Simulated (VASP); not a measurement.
# TlSbS2 (P4/mmm) in VASP: further runs

Runs on TlSbS2. Level: r2SCAN+D4. Tasks: single point, relaxation of cell and atoms.

Program: VASP 6.6.1. These are calculated values, not measurements. Logs are shortened: lines on timing, memory, paths and dates and some standing lists are left out, and cuts for length are marked.

**1. Starting point**

Symmetry: P4/mmm, No. 123, tetragonal system. The conventional cell has a = 4.112 Å, b = 4.112 Å, c = 5.659 Å, α = 90.00°, β = 90.00°, γ = 90.00°. Tl (site symmetry 4/mmm) is surrounded by 6 S at 2.83 to 2.91 Å. Around Sb (site symmetry 4/mmm) lie 6 S at 2.83 to 2.91 Å. S (site symmetry 4/mmm) is surrounded by 2 Tl at 2.83 Å and 4 Sb at 2.91 Å. S (site symmetry 4/mmm) is surrounded by 2 Sb at 2.83 Å and 4 Tl at 2.91 Å.

The cell comes from a database or a generator and needn't be the stable form of this composition.

**2. Single point, r2SCAN+D4**

File POSCAR:

```
TlSbS2
1.0
    4.1121110243      0.0000000000      0.0000000000
    0.0000000000      4.1121110243      0.0000000000
    0.0000000000      0.0000000000      5.6593871490
Tl Sb S
1 1 2
Direct
    0.0000000000      0.0000000000      0.0000000000
    0.5000000000      0.5000000000      0.5000000000
    0.0000000000      0.0000000000      0.5000000000
    0.5000000000      0.5000000000      0.0000000000
```

File INCAR.step1:

```
ALGO = Normal
EDIFF = 1E-4
ENCUT = 520
GGA = PE
ISMEAR = -1
LASPH = True
LCHARG = False
LREAL = False
LWAVE = True
NBANDS = 23
NELM = 100
PREC = Accurate
SIGMA = 0.1
```

File INCAR.step2:

```
ALGO = Normal
EDIFF = 1E-7
ENCUT = 520
ISIF = 2
ISMEAR = -1
ISTART = 1
IVDW = 13
LASPH = True
LCHARG = False
LMIXTAU = True
LREAL = False
LWAVE = False
METAGGA = R2SCAN
NBANDS = 23
NELM = 100
PREC = Accurate
SIGMA = 0.1
VDW_A1 = 0.51559235
VDW_A2 = 5.77342911
VDW_S6 = 1.0
VDW_S8 = 0.6018749
```

File KPOINTS:

```
k-points
0
Gamma
  4 4 3
```

Potentials or basis: VASP PAW PBE potentials, release 64 (Tl_d, Sb, S).

On the command line:

```
> cat potpaw_PBE.64/Tl_d/POTCAR potpaw_PBE.64/Sb/POTCAR potpaw_PBE.64/S/POTCAR > POTCAR
> cp INCAR.step1 INCAR
> mpirun -np 1 vasp_std > vasp.out
> cp INCAR.step2 INCAR
> mpirun -np 1 vasp_std > vasp.out
```

OUTCAR:

```text
EDIFF = 1E-7
   ENCUT = 520
   ISIF = 2
   ISMEAR = -1
   ISTART = 1
   IVDW = 13
   LASPH = True
   LREAL = False
   METAGGA = R2SCAN
   NELM = 100
   PREC = Accurate

 ion  position               nearest neighbor table
   1  0.000  0.000  0.000-   3 2.83   3 2.83   4 2.91   4 2.91   4 2.91   4 2.91
   2  0.500  0.500  0.500-   4 2.83   4 2.83   3 2.91   3 2.91   3 2.91   3 2.91
   3  0.000  0.000  0.500-   1 2.83   1 2.83   2 2.91   2 2.91   2 2.91   2 2.91
   4  0.500  0.500  0.000-   2 2.83   2 2.83   1 2.91   1 2.91   1 2.91   1 2.91

  LATTYP: Found a simple tetragonal cell.
 ALAT       =     4.1121110243
 C/A-ratio  =     1.3762729449

  Lattice vectors:

 A1 = (   4.1121110243,   0.0000000000,   0.0000000000)
 A2 = (   0.0000000000,   4.1121110243,   0.0000000000)
 A3 = (   0.0000000000,   0.0000000000,   5.6593871490)

Analysis of symmetry for initial positions (statically):
=====================================================================
 Subroutine PRICEL returns:
 Original cell was already a primitive cell.

 Routine SETGRP: Setting up the symmetry group for a
 simple tetragonal supercell.

 Subroutine GETGRP returns: Found 16 space group operations
 (whereof 16 operations were pure point group operations)
 out of a pool of 16 trial point group operations.

The static configuration has the point symmetry D_4h.

Analysis of symmetry for dynamics (positions and initial velocities):
=====================================================================
 Subroutine PRICEL returns:
 Original cell was already a primitive cell.

 Routine SETGRP: Setting up the symmetry group for a
 simple tetragonal supercell.

 Subroutine GETGRP returns: Found 16 space group operations
 (whereof 16 operations were pure point group operations)
 out of a pool of 16 trial point group operations.

The dynamic configuration has the point symmetry D_4h.

 Subroutine INISYM returns: Found 16 space group operations
 (whereof 16 operations are pure point group operations),
 and found     1 'primitive' translations

----------------------------------------------------------------------------------------

                                     Primitive cell

  volume of cell :      95.6972

  direct lattice vectors                    reciprocal lattice vectors
     4.112111024  0.000000000  0.000000000     0.243184095  0.000000000  0.000000000
     0.000000000  4.112111024  0.000000000     0.000000000  0.243184095  0.000000000
     0.000000000  0.000000000  5.659387149     0.000000000  0.000000000  0.176697578

  length of vectors
[... 76 lines left out ...]
   NSW    =      0    number of steps for IOM
   IBRION =     -1    ionic relax: 0-MD 1-quasi-New 2-CG
   NFREE  =      0    steps in history (QN), initial steepest desc. (CG)
   ISIF   =      2    stress and relaxation
   ISYM   =      2    0-nonsym 1-usesym 2-fastsym
   POTIM  = 0.5000    time-step for ionic-motion
   TEBEG  =    0.0;   TEEND  =   0.0 temperature during run
   PSTRESS=    0.0 pullay stress
   NELECT =      30.0000    total number of electrons
   NUPDOWN=      -1.0000    fix difference up-down
   EMIN   =  10.00;   EMAX   =-10.00  energy-range for DOS
   EFERMI =   0.00;   METHOD = LEGACY
   ISMEAR =    -1;   SIGMA  =   0.10  broadening in eV -4-tet -1-fermi 0-gaus
   EFERMI_NEDOS =   21; number of points for ismear=-14 and -15
   IALGO  =     38    algorithm
   IMIX   =      4    mixing-type and parameters
     AMIX     =   0.40;   BMIX     =  1.00
     AMIX_MAG =   1.60;   BMIX_MAG =  1.00
  volume/ion in A,a.u.               =      23.92       161.45
  Fermi-wavevector in a.u.,A,eV,Ry     =   1.112113  2.101589 16.827620  1.236795
  Thomas-Fermi vector in A             =   2.248684
   LORBIT       =      0    0 simple, 1 ext, 2 COOP (PROOUT), +10 PAW based schemes
   METAGGA = R2SCAN    functional components
   LHFCALC =     F    Hartree Fock is set to
   AEXX    =    0.0000 exact exchange contribution
   IVDW    =    13    specifies the selected vdW correction
   LEPSILON=     F    determine dielectric tensor
   LRPA    =     F    only Hartree local field effects (RPA)
 non-spin polarized calculation
  energy-cutoff  :      520.00
  volume of cell :       95.70
 maximum number of plane-waves:      2596
 NGX is ok and might be reduce to    32
   NGX = 15   NGY = 15   NGZ = 21

 number of electron      29.9999994 magnetization

 Free energy of the ion-electron system (eV)
  ---------------------------------------------------
  ext. energy  EPLUGINS =         0.00000000
  ---------------------------------------------------
  free energy    TOTEN  =       -95.57576813 eV

  energy without entropy =      -95.52741650  energy(sigma->0) =      -95.55159231

 E-fermi :   6.3444     XC(G=0): -10.4653

 val. band max:        6.2332699781   @ k =   0.2500   0.0000   0.3333
 cond. band min:       6.6868502317   @ k =   0.5000   0.0000   0.0000
 fundamental gap:      0.4535802536
 Fermi energy:         6.3443507463

 k-point     1 :       0.0000    0.0000    0.0000
  band No.  band energies     occupation
      1      -8.6872      2.00000
      2      -7.3585      2.00000
      3      -4.9768      2.00000
      4      -4.8951      2.00000
      5      -4.8632      2.00000
      6      -4.8632      2.00000
[... 301 lines left out ...]
     22      14.1720      0.00000
     23      14.1720      0.00000

------------------------ aborting loop because EDIFF is reached ----------------------------------------

  DFT-D4 for vdW energy calculation

  Edisp (eV):   -0.56352

  FORCE on cell =-STRESS in cart. coord.  units (eV):
  Direction    XX          YY          ZZ          XY          YZ          ZX
  --------------------------------------------------------------------------------------
  -------------------------------------------------------------------------------------
  Total      -0.08400    -0.08400    -0.08594     0.00000    -0.00000     0.00000
  in kB      -1.40641    -1.40641    -1.43888     0.00000    -0.00000     0.00000
  external pressure =       -1.42 kB  Pullay stress =        0.00 kB

 VOLUME and BASIS-vectors are now :
 -----------------------------------------------------------------------------
  energy-cutoff  :      520.00
  volume of cell :       95.70
      direct lattice vectors                 reciprocal lattice vectors
     4.112111024  0.000000000  0.000000000     0.243184095  0.000000000  0.000000000
     0.000000000  4.112111024  0.000000000     0.000000000  0.243184095  0.000000000
     0.000000000  0.000000000  5.659387149     0.000000000  0.000000000  0.176697578

 POSITION                                       TOTAL-FORCE (eV/Angst)
 -----------------------------------------------------------------------------------
      0.00000      0.00000      0.00000         0.000000      0.000000      0.000000
      2.05606      2.05606      2.82969         0.000000      0.000000      0.000000
      0.00000      0.00000      2.82969         0.000000      0.000000      0.000000
      2.05606      2.05606      0.00000         0.000000      0.000000      0.000000
 -----------------------------------------------------------------------------------
    total drift:                                0.000000     -0.000000      0.000000

  FREE ENERGIE OF THE ION-ELECTRON SYSTEM (eV)
  ---------------------------------------------------
  free  energy   TOTEN  =       -96.1392876560 eV

  energy  without entropy=      -96.0909360327  energy(sigma->0) =      -96.11511184
```

OUTCAR.step1:

```text
EDIFF = 1E-4
   ENCUT = 520
   GGA = PE
   ISMEAR = -1
   LASPH = True
   LREAL = False
[... 526 lines left out ...]
      2.05606      2.05606      2.82969         0.000000      0.000000      0.000000
      0.00000      0.00000      2.82969         0.000000      0.000000      0.000000
      2.05606      2.05606      0.00000         0.000000      0.000000      0.000000
 -----------------------------------------------------------------------------------
    total drift:                                0.000000     -0.000000      0.000000

  FREE ENERGIE OF THE ION-ELECTRON SYSTEM (eV)
  ---------------------------------------------------
  free  energy   TOTEN  =       -15.1331802352 eV

  energy  without entropy=      -15.0826608623  energy(sigma->0) =      -15.10792055
```

It took 76 s on 1 thread of Intel Xeon Platinum 8375C at 2.90GHz (Ice Lake), shared host; peak memory 0.21 GiB.

Results:

```
Free energy                : -96.1393 eV
Pressure                   : -0.1 GPa
Band gap on the k mesh     : none (metal or under the smearing width)
Dispersion energy per atom : -0.141 eV
```

Caveat: the k mesh is coarse (spacing up to 0.38 Å⁻¹), so the values aren't converged; the PAW data sets were made with another functional, which shifts forces and pressure a little; pairwise dispersion overbinds metals, which lowers pressure and volume.

**3. Relaxation of cell and atoms, r2SCAN+D4**

This run uses another cell than the first one, of 24.76 Å³/atom, 1.035 times its volume.

File POSCAR:

```
TlSbS2
1.0
    4.1227010000      0.0000000000      0.0000000000
    0.0000000000      4.1227010000      0.0000000000
    0.0000000000      0.0000000000      5.8267790000
Tl Sb S
1 1 2
Direct
    0.0000000000      0.0000000000      0.0000000000
    0.5000000000      0.5000000000      0.5000000000
    0.0000000000      0.0000000000      0.5000000000
    0.5000000000      0.5000000000      0.0000000000
```

File INCAR.step1:

```
SYSTEM = TlSbS2
PREC = Accurate
ENCUT = 600
ISMEAR = -1
SIGMA = 0.1
LREAL = .False.
LASPH = .True.
NELM = 80
GGA = PE
ALGO = Normal
EDIFF = 1E-4
LWAVE = .True.
LCHARG = .False.
```

File INCAR.step2:

```
SYSTEM = TlSbS2
PREC = Accurate
ENCUT = 600
EDIFF = 1E-6
ISMEAR = -1
SIGMA = 0.1
LREAL = .False.
LASPH = .True.
NELM = 80
ALGO = Normal
ISIF = 3
LWAVE = .False.
LCHARG = .False.
METAGGA = R2SCAN
LMIXTAU = .True.
IVDW = 13
VDW_S6 = 1.0
VDW_S8 = 0.6018749
VDW_A1 = 0.51559235
VDW_A2 = 5.77342911
IBRION = 2
NSW = 80
EDIFFG = -0.02
ISTART = 1
```

File KPOINTS:

```
regular mesh
0
Gamma
  4 4 3
  0 0 0
```

Potentials or basis: VASP PAW PBE potentials, release 64 (Tl_d, Sb, S).

On the command line:

```
> cat potpaw_PBE.64/Tl_d/POTCAR potpaw_PBE.64/Sb/POTCAR potpaw_PBE.64/S/POTCAR > POTCAR
> cp INCAR.step1 INCAR
> mpirun -np 1 vasp_std > vasp.out
> cp INCAR.step2 INCAR
> mpirun -np 1 vasp_std > vasp.out
```

Run time: 4.6 min. Hardware: 1 thread of Intel Xeon Platinum 8375C at 2.90GHz (Ice Lake), shared host; peak memory 0.29 GiB.

Results (log left out):

* Free energy: -96.1400 eV
* Relaxed volume: 23.86 Å³/atom
* Relaxed cell: a = 4.108 Å, b = 4.108 Å, c = 5.656 Å, α = 90.00°, β = 90.00°, γ = 90.00°
* Space group after relaxing (to 0.05 Å): P4/mmm (No. 123)
* Energy gained by relaxing: 10.0 meV/atom
* Ionic steps: 4
* Pressure after relaxing: 0.0 GPa
* Band gap on the k mesh: none (metal or under the smearing width)
* Dispersion energy per atom: -0.141 eV

Step by step:
```
step  energy change (eV)  largest force (eV/Å)  pressure (GPa)  volume (Å³)
   1              0.0000                0.0000           -2.06        99.04
   2             -0.0374                0.0000            0.67        94.52
   3             -0.0382                0.0000            0.29        95.07
   4             -0.0401                0.0000            0.05        95.45
```

Final structure:
```cif
data_structure
_symmetry_space_group_name_H-M 'P 1'
_symmetry_Int_Tables_number 1
_cell_length_a 4.1083
_cell_length_b 4.1083
_cell_length_c 5.6556
_cell_angle_alpha 90.000
_cell_angle_beta 90.000
_cell_angle_gamma 90.000
_cell_volume 95.45
loop_
_atom_site_label
_atom_site_type_symbol
_atom_site_fract_x
_atom_site_fract_y
_atom_site_fract_z
_atom_site_occupancy
Tl1 Tl 0.00000 0.00000 0.00000 1
Sb1 Sb 0.50000 0.50000 0.50000 1
S1 S 0.00000 0.00000 0.50000 1
S2 S 0.50000 0.50000 0.00000 1
```

Levels at points of the mesh, in eV from the Fermi level:
```csv
k point,band 12,band 13,band 14,band 15,band 16,band 17,band 18,band 19
"(0.00, 0.00, 0.00)",-3.91,-2.94,-2.60,-2.60,3.44,3.49,3.49,4.53
"(0.50, 0.00, 0.00)",-2.95,-2.24,-1.56,-0.91,0.34,1.17,3.00,3.89
"(0.50, 0.50, 0.00)",-4.39,-3.86,-3.86,-3.78,3.81,3.81,4.43,4.43
```

Caveat: the k mesh is coarse (spacing up to 0.38 Å⁻¹), so the values aren't converged; the PAW data sets were made with another functional, which shifts forces and pressure a little. The run has no spin-orbit coupling, so splittings on Sb, Tl are missing.
